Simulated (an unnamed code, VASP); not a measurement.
# Cross-check of TiO2 between VASP and the unnamed code

Aim: how closely do two programs agree when they are given the same cell, functional and k mesh? The cell is taken from a series of runs on this material, whose earlier steps may have relaxed, scaled, displaced or heated it; both programs get it as it stands.

Program: the unnamed code. Level of theory: plane waves, with VASP 6.6.1 beside it; PBEsol. Results are calculated unless marked as measured.

## Step 1: The structure

The structure is monoclinic, space group C2/m (No. 12). Conventional cell: a = 14.116 Å, b = 2.948 Å, c = 4.709 Å, α = 90.00°, β = 91.30°, γ = 90.00°. Nearest to Ti lie 6 O at 1.94 to 1.96 Å. Nearest to Ti lie 6 O at 1.95 to 1.97 Å. Nearest to O lie 3 Ti at 1.95 to 1.96 Å. Nearest to O lie 3 Ti at 1.94 to 1.96 Å. Nearest to O lie 3 Ti at 1.96 to 1.97 Å. Farther neighbours and most contacts between anions are not listed.

As a file:

```cif
data_structure
_symmetry_space_group_name_H-M 'C2/m'
_symmetry_Int_Tables_number 12
_cell_length_a 14.1164
_cell_length_b 2.9482
_cell_length_c 4.7093
_cell_angle_alpha 90.000
_cell_angle_beta 91.302
_cell_angle_gamma 90.000
_cell_volume 195.94
loop_
_atom_site_label
_atom_site_type_symbol
_atom_site_symmetry_multiplicity
_atom_site_Wyckoff_symbol
_atom_site_fract_x
_atom_site_fract_y
_atom_site_fract_z
_atom_site_occupancy
Ti1 Ti 4 i 0.84167 0.50000 0.98594 1
Ti2 Ti 2 c 0.50000 0.50000 0.50000 1
O1 O 4 i 0.93646 0.50000 0.68778 1
O2 O 4 i 0.77564 0.00000 0.79916 1
O3 O 4 i 0.59818 0.50000 0.80382 1
```

## Step 2: VASP: relaxation of cell and atoms, PBEsol

The relaxed volume is the usual yardstick between codes: in a stiff, nearly cubic crystal its relative difference is about their pressure difference at one cell divided by the bulk modulus.

Lines of VASP's logs that name or quote its potential files are left out.

INCAR reads:

```
SYSTEM = TiO2
PREC = Accurate
ENCUT = 600
EDIFF = 1E-07
NELM = 120
ISMEAR = 0
SIGMA = 0.01
LREAL = .FALSE.
ALGO = Normal
GGA = PS
NBANDS = 45
LASPH = .TRUE.
LORBIT = 11
LWAVE = .FALSE.
LCHARG = .FALSE.
ISIF = 3
IBRION = 2
NSW = 80
EDIFFG = -0.005
GGA_COMPAT = .FALSE.
NELMIN = 4
EFERMI = MIDGAP
KPAR = 2
```

POSCAR reads:

```
TiO2
1.0
    2.9482110000     -0.0000650000      0.0001190000
    0.0001040000      4.7092330000     -0.0273200000
    1.4738250000      0.2012970000      7.0553740000
Ti O
3 6
Direct
    0.6619860093      0.5144314255      0.6840419077
    0.3453240740      0.4863213873      0.3173654872
    0.0034979959      0.0003764041      0.0007037001
    0.5672046844      0.8125994473      0.8736331652
    0.2280287940      0.7012136134      0.5519929943
    0.9054972166      0.6965592201      0.1970679717
    0.1018614419      0.3041935994      0.8043392806
    0.7793182612      0.2995392000      0.4494143999
    0.4401338910      0.1881533659      0.1277742291
```

KPOINTS reads:

```
Automatic mesh
0
Gamma
8 6 8
0 0 0
```

Potentials, in the order of the species: Ti_sv and O (PBE family, release 64).

On the command line:

```
$ mpirun -np 2 vasp_std
```

Numbers of over 12 decimals in the logs are rounded to 6 here.

What it wrote:

```text
[banner, memory and clock lines left out]
running    2 mpi-ranks, on    1 nodes
 distrk:  each k-point on    1 cores,    2 groups
 distr:  one band on    1 cores,    1 groups

 POSCAR found type information on POSCAR TiO
 POSCAR found :  2 types and       9 ions
|                                                                             |
|               ----> ADVICE to this user running VASP <----                  |
|                                                                             |
|     You enforced a specific xc type in the INCAR file but a different       |
|     [... a line on the potential file left out ...]
|     I HOPE YOU KNOW WHAT YOU ARE DOING!                                     |
|                                                                             |

 LDA part: xc-table for (Slater+PW92), standard interpolation
 POSCAR, INCAR and KPOINTS ok, starting setup
 FFT: planning ... GRIDC
 FFT: planning ... GRID_SOFT
 FFT: planning ... GRID
 WAVECAR not read
 entering main loop
       N       E                     dE             d eps       ncg     rms          rms(c)
DAV:   1     0.114655186733E+04    0.11466E+04   -0.39624E+04 10260   0.208E+03
DAV:   2     0.116748057039E+03   -0.10298E+04   -0.98970E+03 10494   0.608E+02
DAV:   3    -0.941850122330E+02   -0.21093E+03   -0.20489E+03 14246   0.236E+02
DAV:   4    -0.107414242284E+03   -0.13229E+02   -0.13200E+02 14624   0.644E+01
DAV:   5    -0.108084860493E+03   -0.67062E+00   -0.67037E+00 15358   0.116E+01    0.388E+01
DAV:   6    -0.848416134013E+02    0.23243E+02   -0.15397E+02 13567   0.970E+01    0.151E+01
DAV:   7    -0.842444448033E+02    0.59717E+00   -0.26212E+01 12820   0.329E+01    0.106E+01
DAV:   8    -0.843929088636E+02   -0.14846E+00   -0.85684E+00 12279   0.227E+01    0.669E+00
DAV:   9    -0.838973389818E+02    0.49557E+00   -0.35405E+00 13039   0.139E+01    0.140E+00
DAV:  10    -0.839131129846E+02   -0.15774E-01   -0.19848E-01 13016   0.292E+00    0.702E-01
DAV:  11    -0.839084785003E+02    0.46345E-02   -0.20003E-02 11463   0.954E-01    0.181E-01
DAV:  12    -0.839085567564E+02   -0.78256E-04   -0.29276E-03 14425   0.348E-01    0.925E-02
DAV:  13    -0.839085721542E+02   -0.15398E-04   -0.45943E-04 15575   0.152E-01    0.909E-02
DAV:  14    -0.839084742030E+02    0.97951E-04   -0.37312E-04 13052   0.133E-01    0.253E-02
DAV:  15    -0.839084659343E+02    0.82686E-05   -0.52650E-05 13683   0.518E-02    0.126E-02
DAV:  16    -0.839084665091E+02   -0.57479E-06   -0.21291E-05 14219   0.298E-02    0.508E-03
DAV:  17    -0.839084671101E+02   -0.60104E-06   -0.22885E-06 13924   0.101E-02    0.364E-03
DAV:  18    -0.839084669931E+02    0.11701E-06   -0.13254E-06 12440   0.737E-03    0.195E-03
DAV:  19    -0.839084670582E+02   -0.65102E-07   -0.18601E-07  7083   0.398E-03
   1 F= -.83908467E+02 E0= -.83908467E+02  d E =-.839085E+02
[... from here on, the cycles between the ionic steps are left out ...]
   2 F= -.83907983E+02 E0= -.83907983E+02  d E =0.484068E-03
   3 F= -.83908805E+02 E0= -.83908805E+02  d E =-.338045E-03
   4 F= -.83908805E+02 E0= -.83908805E+02  d E =-.337842E-03
   5 F= -.83908829E+02 E0= -.83908829E+02  d E =-.238416E-04
   6 F= -.83908842E+02 E0= -.83908842E+02  d E =-.367280E-04
   7 F= -.83908856E+02 E0= -.83908856E+02  d E =-.142386E-04
   8 F= -.83908863E+02 E0= -.83908863E+02  d E =-.212123E-04
   9 F= -.83908871E+02 E0= -.83908871E+02  d E =-.811019E-05
  10 F= -.83908878E+02 E0= -.83908878E+02  d E =-.156369E-04
 curvature:  -1.75 expect dE=-0.167E-04 dE for cont linesearch -0.599E-08
 trial: gam= 0.51063 g(F)=  0.854E-05 g(S)=  0.957E-06 ort = 0.318E-06 (trialstep = 0.817E+00)
 search vector abs. value=  0.176E-04
 bond charge predicted
       N       E                     dE             d eps       ncg     rms          rms(c)
DAV:   1    -0.839088826390E+02   -0.41600E-05   -0.27450E-03 10260   0.331E-01    0.179E-02
DAV:   2    -0.839088859610E+02   -0.33220E-05   -0.94521E-05 10738   0.721E-02    0.137E-02
DAV:   3    -0.839088846223E+02    0.13386E-05   -0.98910E-06 14507   0.265E-02    0.651E-03
DAV:   4    -0.839088838301E+02    0.79221E-06   -0.21195E-06 13906   0.123E-02    0.161E-03
DAV:   5    -0.839088838169E+02    0.13260E-07   -0.40171E-07 11442   0.519E-03
  11 F= -.83908884E+02 E0= -.83908884E+02  d E =-.533949E-05
 trial-energy change:   -0.000005  1 .order   -0.000005   -0.000008   -0.000003
 step:   1.3256(harm=  1.3256)  dis= 0.00042  next Energy=   -83.908885 (dE=-0.640E-05)
 reached required accuracy - stopping structural energy minimisation
```

From OUTCAR (step 2):

```text
ion  position               nearest neighbor table
   1  0.662  0.514  0.684-   5 1.94   5 1.94   7 1.96   7 1.96   8 1.96   4 1.96
   2  0.345  0.486  0.317-   8 1.94   8 1.94   6 1.96   6 1.96   5 1.96   9 1.96
   3  0.003  0.000  0.001-   4 1.95   9 1.95   9 1.95   4 1.95   6 1.97   7 1.97
   4  0.567  0.813  0.874-   3 1.95   3 1.95   1 1.96
   5  0.228  0.701  0.552-   1 1.94   1 1.94   2 1.96
   6  0.905  0.697  0.197-   2 1.96   2 1.96   3 1.97
   7  0.102  0.304  0.804-   1 1.96   1 1.96   3 1.97
   8  0.779  0.300  0.449-   2 1.94   2 1.94   1 1.96
   9  0.440  0.188  0.128-   3 1.95   3 1.95   2 1.96

  LATTYP: Found a base centered monoclinic cell.
 ALAT       =    14.1163729534
 B/A-ratio  =     0.2088504613
 C/A-ratio  =     0.3336063919
 COS(beta)  =    -0.0227248614

 Subroutine GETGRP returns: Found  2 space group operations
 (whereof  1 operations were pure point group operations)

The static configuration has the point symmetry C_1 .
 The point group associated with its full space group is C_2 .

 Found    114 irreducible k-points:

   k-points           NKPTS =    114   k-points in BZ     NKDIM =    114   number of bands    NBANDS=     45

   dimension x,y,z NGX =    24 NGY =   40 NGZ =   60
   dimension x,y,z NGXF=    48 NGYF=   80 NGZF=  120

   ENCUT  =  600.0 eV  44.10 Ry    6.64 a.u.   5.89  9.41 14.40*2*pi/ulx,y,z

   NELECT =      72.0000    total number of electrons

 k-points in reciprocal lattice and weights: Automatic mesh
   0.00000000  0.00000000  0.00000000       0.003
   0.12500000  0.00000000  0.00000000       0.010
   0.25000000  0.00000000  0.00000000       0.010
   0.37500000  0.00000000  0.00000000       0.010
   0.50000000  0.00000000  0.00000000       0.005
  -0.00000000  0.16666667  0.00000000       0.005
   0.12500000  0.16666667  0.00000000       0.010
   0.25000000  0.16666667  0.00000000       0.010
   0.37500000  0.16666667  0.00000000       0.010
[...]
-0.00000000  0.33333333  0.50000000       0.005
  -0.00000000  0.50000000  0.50000000       0.003

 average (electrostatic) potential at core
       1 -76.4909       2 -76.4909       3 -76.6535       4 -69.9789       5 -69.9137
       6 -69.8627       7 -69.8627       8 -69.9137       9 -69.9788

 E-fermi :   4.9724

 k-point     1 :       0.0000    0.0000    0.0000
  band No.  band energies     occupation
    ...
     32       2.8870      2.00000
     33       3.4169      2.00000
     34       3.4730      2.00000
     35       3.5714      2.00000
     36       3.7899      2.00000
     37       6.0991      0.00000
     38       6.5228      0.00000
     39       6.6385      0.00000
     40       6.7650      0.00000
     41       6.9946      0.00000
    ...

 k-point     2 :       0.1250    0.0000    0.0000
  band No.  band energies     occupation
    ...
     32       2.7829      2.00000
     33       2.9917      2.00000
     34       3.1974      2.00000
     35       3.5246      2.00000
     36       3.7252      2.00000
     37       6.3713      0.00000
     38       6.6574      0.00000
     39       6.6917      0.00000
     40       6.7945      0.00000
     41       6.9264      0.00000
    ...

 k-point     3 :       0.2500    0.0000    0.0000
  band No.  band energies     occupation
    ...
     32       2.1132      2.00000
     33       2.5045      2.00000
     34       2.8912      2.00000
     35       3.3490      2.00000
     36       3.4243      2.00000
     37       6.4620      0.00000
     38       6.6594      0.00000
     39       6.8448      0.00000
     40       7.0276      0.00000
     41       7.1261      0.00000
    ...

  Total       -0.0027117     -0.0054448     -0.0095709     -0.0000003      0.0048458      0.0000004
  in kB       -0.0443005     -0.0889511     -0.1563590     -0.0000042      0.0791660      0.0000063
  external PRESSURE =      -0.0965369 kB  Pullay stress =       0.0000000 kB

  energy-cutoff  :      600.00
  volume of cell :       98.07
      direct lattice vectors                 reciprocal lattice vectors
     2.950770168 -0.000065056  0.000119103     0.338897422 -0.000397299 -0.070765541
     0.000103846  4.704806790 -0.025916908     0.000004932  0.212514886 -0.006116525
     1.475104312  0.203255018  7.063159404    -0.000005697  0.000779789  0.141558451

 POSITION                                       TOTAL-FORCE (eV/Angst)
 -----------------------------------------------------------------------------------
      2.96253      2.56087      4.81827         0.000016      0.000106      0.001167
      1.48724      2.35095      2.22902         0.000016     -0.000106     -0.001167
      0.01146      0.00191      0.00496         0.000196     -0.000000      0.000000
      2.96243      3.99931      6.15047        -0.000043     -0.000621      0.000835
      1.48715      3.41419      3.88029        -0.000013      0.000007     -0.003360
      2.96264      3.31740      1.37414        -0.000058      0.002105      0.002082
      1.48705      1.59442      5.67314        -0.000058     -0.002105     -0.002082
      2.96252      1.49763      3.16699        -0.000013     -0.000007      0.003360
      1.48718      0.91251      0.89681        -0.000043      0.000621     -0.000835
 -----------------------------------------------------------------------------------
    total drift:                               -0.000098      0.000206      0.001337

  FREE ENERGIE OF THE ION-ELECTRON SYSTEM (eV)
  ---------------------------------------------------
  free  energy   TOTEN  =       -83.9088838169 eV

  energy  without entropy=      -83.9088838169  energy(sigma->0) =      -83.90888382

 reached required accuracy - stopping structural energy minimisation

 total charge
# of ion       s       p       d       tot
------------------------------------------
    1        2.226   6.310   1.774  10.310
    2        2.226   6.310   1.774  10.310
    3        2.227   6.310   1.731  10.267
    4        1.564   3.488   0.000   5.052
    5        1.572   3.461   0.000   5.033
    6        1.563   3.482   0.000   5.045
    7        1.563   3.482   0.000   5.045
    8        1.572   3.461   0.000   5.033
    9        1.564   3.488   0.000   5.052
--------------------------------------------------
tot         16.076  39.794   5.279  61.148

[... 3 further parts left out ...]
```

This run has no spin polarisation, so a moment on Ti, if there is one, isn't seen. The run keeps the 2 symmetry operations of its start, so it cannot find a distortion of lower symmetry.

(Part 1 of 2 ends here.)

[Lines on the potential files, build, host, timing and source positions are cut from VASP's logs without a mark.]

[Logs are printed without paths, hosts, clocks, repeated set-up lines and the standing remarks that a program may print on its own settings, such as how far it seeks lower states.]

[Hosts, paths, dates, database ids (printed as entryN), source tags and the programs' standing remarks are cut or masked in the printed files.]

[VASP runs that did not converge can be left out without a line of their own.]
